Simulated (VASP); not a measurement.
# CaOsO3 (Pm-3m) in VASP: further runs, part 3 of 3

VASP 6.6.1. The steps go on from the part before.

## (4) Single point, PBEsol

This run uses another cell than the first one, of 13.33 Å³/atom.

INCAR reads:

```
SYSTEM = CaOsO3
PREC = Accurate ; ENCUT = 520
EDIFF = 1E-6 ; ISMEAR = 1
SIGMA = 0.15 ; LREAL = .False.
LASPH = .True. ; NELM = 60
ALGO = Normal ; ISIF = 2
LWAVE = .False. ; LCHARG = .False.
GGA = PS ; NBANDS = 26
```

KPOINTS reads:

```
regular mesh
0
Gamma
  6 6 6
  0 0 0
```

POSCAR reads:

```
CaOsO3
1.0
    4.0548622004      0.0000000000      0.0000000000
    0.0000000000      4.0548622004      0.0000000000
    0.0000000000      0.0000000000      4.0548622004
Ca Os O
1 1 3
Direct
    0.0000000000      0.0000000000      0.0000000000
    0.5000000000      0.5000000000      0.5000000000
    0.5000000000      0.5000000000      0.0000000000
    0.5000000000      0.0000000000      0.5000000000
    0.0000000000      0.5000000000      0.5000000000
```

Potentials or basis: VASP PAW PBE potentials, release 64 (Ca_sv, Os, O).

Command:

```console
> cat potpaw_PBE.64/Ca_sv/POTCAR potpaw_PBE.64/Os/POTCAR potpaw_PBE.64/O/POTCAR > POTCAR
> mpirun -np 1 vasp_std > vasp.out
```

OUTCAR:

```text
SYSTEM = CaOsO3
   PREC = Accurate
   ENCUT = 520
   EDIFF = 1E-6
   ISMEAR = 1
   LREAL = .False.
   LASPH = .True.
   NELM = 60
   ISIF = 2
   GGA = PS

 ion  position               nearest neighbor table
   1  0.000  0.000  0.000-
   2  0.500  0.500  0.500-   3 2.03   4 2.03   5 2.03   3 2.03   4 2.03   5 2.03
   3  0.500  0.500  0.000-   2 2.03   2 2.03
   4  0.500  0.000  0.500-   2 2.03   2 2.03
   5  0.000  0.500  0.500-   2 2.03   2 2.03

  LATTYP: Found a simple cubic cell.
 ALAT       =     4.0548622004

  Lattice vectors:

 A1 = (   4.0548622004,   0.0000000000,   0.0000000000)
 A2 = (   0.0000000000,   4.0548622004,   0.0000000000)
 A3 = (   0.0000000000,   0.0000000000,   4.0548622004)

Analysis of symmetry for initial positions (statically):
=====================================================================
 Subroutine PRICEL returns:
 Original cell was already a primitive cell.

 Routine SETGRP: Setting up the symmetry group for a
 simple cubic supercell.

 Subroutine GETGRP returns: Found 48 space group operations
 (whereof 48 operations were pure point group operations)
 out of a pool of 48 trial point group operations.

The static configuration has the point symmetry O_h .

Analysis of symmetry for dynamics (positions and initial velocities):
=====================================================================
 Subroutine PRICEL returns:
 Original cell was already a primitive cell.

 Routine SETGRP: Setting up the symmetry group for a
 simple cubic supercell.

 Subroutine GETGRP returns: Found 48 space group operations
 (whereof 48 operations were pure point group operations)
 out of a pool of 48 trial point group operations.

The dynamic configuration has the point symmetry O_h .

 Subroutine INISYM returns: Found 48 space group operations
 (whereof 48 operations are pure point group operations),
 and found     1 'primitive' translations

----------------------------------------------------------------------------------------

                                     Primitive cell

  volume of cell :      66.6697

  direct lattice vectors                    reciprocal lattice vectors
     4.054862200  0.000000000  0.000000000     0.246617505  0.000000000  0.000000000
     0.000000000  4.054862200  0.000000000     0.000000000  0.246617505  0.000000000
     0.000000000  0.000000000  4.054862200     0.000000000  0.000000000  0.246617505

  length of vectors
     4.054862200  4.054862200  4.054862200     0.246617505  0.246617505  0.246617505

  position of ions in fractional coordinates (direct lattice)
     0.000000000  0.000000000  0.000000000
     0.500000000  0.500000000  0.500000000
     0.500000000  0.500000000  0.000000000
     0.500000000  0.000000000  0.500000000
     0.000000000  0.500000000  0.500000000

  ion indices of the primitive-cell ions
   primitive index   ion index
                 1           1
                 2           2
                 3           3
                 4           4
                 5           5

----------------------------------------------------------------------------------------

 KPOINTS: regular mesh

Automatic generation of k-mesh.
 Grid dimensions read from file:
 generate k-points for:    6    6    6

 Generating k-lattice:

  Cartesian coordinates                     Fractional coordinates (reciprocal lattice)
     0.041102918  0.000000000  0.000000000     0.166666667  0.000000000  0.000000000
     0.000000000  0.041102918  0.000000000     0.000000000  0.166666667  0.000000000
     0.000000000  0.000000000  0.041102918     0.000000000  0.000000000  0.166666667

  Length of vectors
     0.041102918  0.041102918  0.041102918

  Shift w.r.t. Gamma in fractional coordinates (k-lattice)
     0.000000000  0.000000000  0.000000000

 Subroutine IBZKPT returns following result:
 ===========================================

 Found     20 irreducible k-points:

 Following reciprocal coordinates:
            Coordinates               Weight
  0.000000  0.000000  0.000000      1.000000
  0.166667  0.000000  0.000000      6.000000
  0.333333  0.000000  0.000000      6.000000
  0.500000  0.000000  0.000000      3.000000
  0.166667  0.166667  0.000000     12.000000
  0.333333  0.166667  0.000000     24.000000
[... 12 lines left out ...]
  0.500000  0.500000  0.333333      6.000000
  0.500000  0.500000  0.500000      1.000000
   k-points           NKPTS =     20   k-points in BZ     NKDIM =     20   number of bands    NBANDS=     26
   number of dos      NEDOS =    301   number of ions     NIONS =      5
   total plane-waves  NPLWV =  27000
   dimension x,y,z NGX =    30 NGY =   30 NGZ =   30
   dimension x,y,z NGXF=    60 NGYF=   60 NGZF=   60
   ions per type =               1   1   3
   NGX,Y,Z   is equivalent  to a cutoff of  12.30, 12.30, 12.30 a.u.
   NGXF,Y,Z  is equivalent  to a cutoff of  24.60, 24.60, 24.60 a.u.
 SYSTEM =  CaOsO3
   PREC   = accura    normal or accurate (medium, high low for compatibility)
   ISTART =      0    job   : 0-new  1-cont  2-samecut
   ICHARG =      2    charge: 1-file 2-atom 10-const
   ISPIN  =      1    spin polarized calculation?
   LNONCOLLINEAR =      F non collinear calculations
   LSORBIT =      F    spin-orbit coupling
   LASPH  =      T    aspherical Exc in radial PAW
   ENCUT  =  520.0 eV  38.22 Ry    6.18 a.u.   7.54  7.54  7.54*2*pi/ulx,y,z
   NELM   =     60;   NELMIN=  2; NELMDL= -5     # of ELM steps
   EDIFF  = 0.1E-05   stopping-criterion for ELM
   LREAL  =      F    real-space projection
   EDIFFG = 0.1E-04   stopping-criterion for IOM
   NSW    =      0    number of steps for IOM
   IBRION =     -1    ionic relax: 0-MD 1-quasi-New 2-CG
   NFREE  =      0    steps in history (QN), initial steepest desc. (CG)
   ISIF   =      2    stress and relaxation
   ISYM   =      2    0-nonsym 1-usesym 2-fastsym
   POTIM  = 0.5000    time-step for ionic-motion
   TEBEG  =    0.0;   TEEND  =   0.0 temperature during run
   PSTRESS=    0.0 pullay stress
   NELECT =      36.0000    total number of electrons
   NUPDOWN=      -1.0000    fix difference up-down
   EMIN   =  10.00;   EMAX   =-10.00  energy-range for DOS
   EFERMI =   0.00;   METHOD = LEGACY
   ISMEAR =     1;   SIGMA  =   0.15  broadening in eV -4-tet -1-fermi 0-gaus
   EFERMI_NEDOS =   21; number of points for ismear=-14 and -15
   IALGO  =     38    algorithm
   IMIX   =      4    mixing-type and parameters
     AMIX     =   0.40;   BMIX     =  1.00
     AMIX_MAG =   1.60;   BMIX_MAG =  1.00
  volume/ion in A,a.u.               =      13.33        89.98
  Fermi-wavevector in a.u.,A,eV,Ry     =   1.333111  2.519214 24.180060  1.777184
  Thomas-Fermi vector in A             =   2.461994
   LORBIT       =      0    0 simple, 1 ext, 2 COOP (PROOUT), +10 PAW based schemes
   GGA     = PS    functional components
   LHFCALC =     F    Hartree Fock is set to
   AEXX    =    0.0000 exact exchange contribution
   IVDW    =     0    specifies the selected vdW correction
   LEPSILON=     F    determine dielectric tensor
   LRPA    =     F    only Hartree local field effects (RPA)
 non-spin polarized calculation
 Methfessel and Paxton  Order N= 1 SIGMA  =   0.15
  energy-cutoff  :      520.00
  volume of cell :       66.67
 maximum number of plane-waves:      1856
   NGX = 15   NGY = 15   NGZ = 15

 number of electron      35.9999982 magnetization

 Free energy of the ion-electron system (eV)
  ---------------------------------------------------
  ext. energy  EPLUGINS =         0.00000000
  ---------------------------------------------------
  free energy    TOTEN  =       -37.60899335 eV

  energy without entropy =      -37.59291568  energy(sigma->0) =      -37.60363413

 E-fermi :   5.0151     XC(G=0): -10.9897

 val. band max:        5.0095427305   @ k =   0.5000   0.3333   0.0000
 cond. band min:       5.0167390637   @ k =   0.3333   0.3333   0.1667
 fundamental gap:      0.0071963332
 Fermi energy:         5.0150513472

 k-point     1 :       0.0000    0.0000    0.0000
  band No.  band energies     occupation
      1     -36.7184      2.00000
      2     -17.7351      2.00000
      3     -17.7351      2.00000
      4     -17.7351      2.00000
      5     -14.9814      2.00000
      6     -14.0146      2.00000
[... 569 lines left out ...]
     25      10.1575      0.00000
     26      10.9529      0.00000

------------------------ aborting loop because EDIFF is reached ----------------------------------------

  FORCE on cell =-STRESS in cart. coord.  units (eV):
  Direction    XX          YY          ZZ          XY          YZ          ZX
  --------------------------------------------------------------------------------------
  -------------------------------------------------------------------------------------
  Total       -7.8711977     -7.8711977     -7.8711977     -0.0000000      0.0000000     -0.0000000
  in kB     -189.1572991   -189.1572991   -189.1572991     -0.0000000      0.0000000     -0.0000000
  external PRESSURE =    -189.1572991 kB  Pullay stress =       0.0000000 kB

 VOLUME and BASIS-vectors are now :
 -----------------------------------------------------------------------------
  energy-cutoff  :      520.00
  volume of cell :       66.67
      direct lattice vectors                 reciprocal lattice vectors
     4.054862200  0.000000000  0.000000000     0.246617505  0.000000000  0.000000000
     0.000000000  4.054862200  0.000000000     0.000000000  0.246617505  0.000000000
     0.000000000  0.000000000  4.054862200     0.000000000  0.000000000  0.246617505

 POSITION                                       TOTAL-FORCE (eV/Angst)
 -----------------------------------------------------------------------------------
      0.00000      0.00000      0.00000         0.000000      0.000000      0.000000
      2.02743      2.02743      2.02743         0.000000      0.000000      0.000000
      2.02743      2.02743      0.00000         0.000000      0.000000      0.000000
      2.02743      0.00000      2.02743         0.000000      0.000000      0.000000
      0.00000      2.02743      2.02743         0.000000      0.000000      0.000000
 -----------------------------------------------------------------------------------
    total drift:                                0.000000      0.000000     -0.000000

  FREE ENERGIE OF THE ION-ELECTRON SYSTEM (eV)
  ---------------------------------------------------
  free  energy   TOTEN  =       -37.6089933503 eV

  energy  without entropy=      -37.5929156817  energy(sigma->0) =      -37.60363413
```

stdout:

```text
POSCAR found type information on POSCAR CaOsO
 POSCAR found :  3 types and       5 ions
 scaLAPACK will be used
 -----------------------------------------------------------------------------
|                                                                             |
|                                                                             |
|     You enforced a specific xc type in the INCAR file but a different       |
|     I HOPE YOU KNOW WHAT YOU ARE DOING!                                     |
|                                                                             |
 -----------------------------------------------------------------------------

 LDA part: xc-table for (Slater+PW92), standard interpolation
 POSCAR, INCAR and KPOINTS ok, starting setup
 FFT: planning ... GRIDC
 FFT: planning ... GRID_SOFT
 FFT: planning ... GRID
 WAVECAR not read
 entering main loop
```

Wall time 62 s (1 thread of Intel Xeon 8259CL, shared host); peak memory 0.19 GiB.

What came out:

```yaml
Free_energy: -37.6090 eV
Pressure: -18.9 GPa
Band_gap_on_the_k_mesh: zero (bands 18 and 19 overlap by 3.52 eV)
```

Levels at points of the mesh, in eV from the Fermi level:
```tsv
k point	band 14	band 15	band 16	band 17	band 18	band 19	band 20	band 21	band 22	band 23
(0.00, 0.00, 0.00)	-3.26	-3.26	-3.26	-2.75	-2.75	-2.75	0.18	0.18	1.65	2.28
(0.50, 0.00, 0.00)	-4.09	-3.45	-3.45	-2.65	0.01	0.01	0.19	2.38	3.31	3.40
(0.50, 0.50, 0.00)	-4.22	-4.22	-2.56	-0.01	-0.01	0.55	1.17	3.54	3.87	4.37
(0.50, 0.50, 0.50)	-2.49	-2.49	-2.49	0.76	0.76	0.76	3.00	3.00	3.00	4.30
```

Caveat: the cell stands under tension; the PAW data sets were made with another functional, which shifts forces and pressure a little; spin-orbit coupling is left out, which moves the levels of the heavy elements.

## (5) Single point, PBEsol

This run uses another cell than the first one, of 13.83 Å³/atom.

INCAR reads:

```
SYSTEM = CaOsO3
PREC = Accurate
ENCUT = 520
EDIFF = 1E-7
ISMEAR = 1
SIGMA = 0.15
LREAL = .FALSE.
LASPH = .TRUE.
NELM = 100
ALGO = Normal
ISIF = 2
LWAVE = .FALSE.
LCHARG = .TRUE.
GGA = PS
LELF = .TRUE.
LVHAR = .TRUE.
NBANDS = 26
```

KPOINTS reads:

```
Automatic mesh
0
G
  6 6 6
  0 0 0
```

Changes to POSCAR since step 4:

```diff
@@ -2,5 +2,5 @@
 1.0
-    4.0548622004      0.0000000000      0.0000000000
-    0.0000000000      4.0548622004      0.0000000000
-    0.0000000000      0.0000000000      4.0548622004
+    4.1043166134      0.0000000000      0.0000000000
+    0.0000000000      4.1043166134      0.0000000000
+    0.0000000000      0.0000000000      4.1043166134
 Ca Os O
```

Command:

```console
> cat potpaw_PBE.64/Ca_sv/POTCAR potpaw_PBE.64/Os/POTCAR potpaw_PBE.64/O/POTCAR > POTCAR
> mpirun -np 1 vasp_std > vasp.out
```

Wall time 52 s (1 thread of Intel Xeon 8259CL, shared host); peak memory 0.2 GiB.

Results (log left out):

```
Free energy            : -37.2891 eV
Pressure               : -22.8 GPa
Band gap on the k mesh : zero (bands 18 and 19 overlap by 3.33 eV)
```

Levels at points of the mesh, in eV from the Fermi level:
```csv
k point,band 15,band 16,band 17,band 18,band 19,band 20,band 21,band 22
"(0.00, 0.00, 0.00)",-3.09,-3.09,-2.61,-2.61,-2.61,0.08,0.08,1.56
"(0.50, 0.00, 0.00)",-3.26,-3.26,-2.52,0.02,0.02,0.09,2.16,3.31
"(0.50, 0.50, 0.00)",-4.00,-2.40,-0.01,-0.01,0.52,1.02,3.55,3.85
"(0.50, 0.50, 0.50)",-2.33,-2.33,0.72,0.72,0.72,3.03,3.03,3.03
```

Caveat: the cell stands under tension; the PAW data sets were made with another functional, which shifts forces and pressure a little; spin-orbit coupling is left out, which moves the levels of the heavy elements.

## (6) The runs side by side

```csv
cell,gap on the mesh (eV),pressure (GPa)
"a = 3.952 Å, 5 atoms",none,-7.2
"a = 4.004 Å, 5 atoms",none,-13.7
"a = 4.055 Å, 5 atoms",none,-18.9
"a = 4.104 Å, 5 atoms",none,-22.8
```

Alike in all rows: task single point; level PBEsol; potentials or basis VASP PAW PBE potentials, release 64 (Ca_sv, Os, O); no spin polarisation; k mesh 6 × 6 × 6; cutoff (eV) 520; smearing methfessel-paxton 0.15 eV.

Caveats: the cell stands under tension; the PAW data sets were made with another functional, which shifts forces and pressure a little; spin-orbit coupling is left out, which moves the levels of the heavy elements.

Total energies depend on the potentials used, so only differences within one code and one set of settings carry meaning.
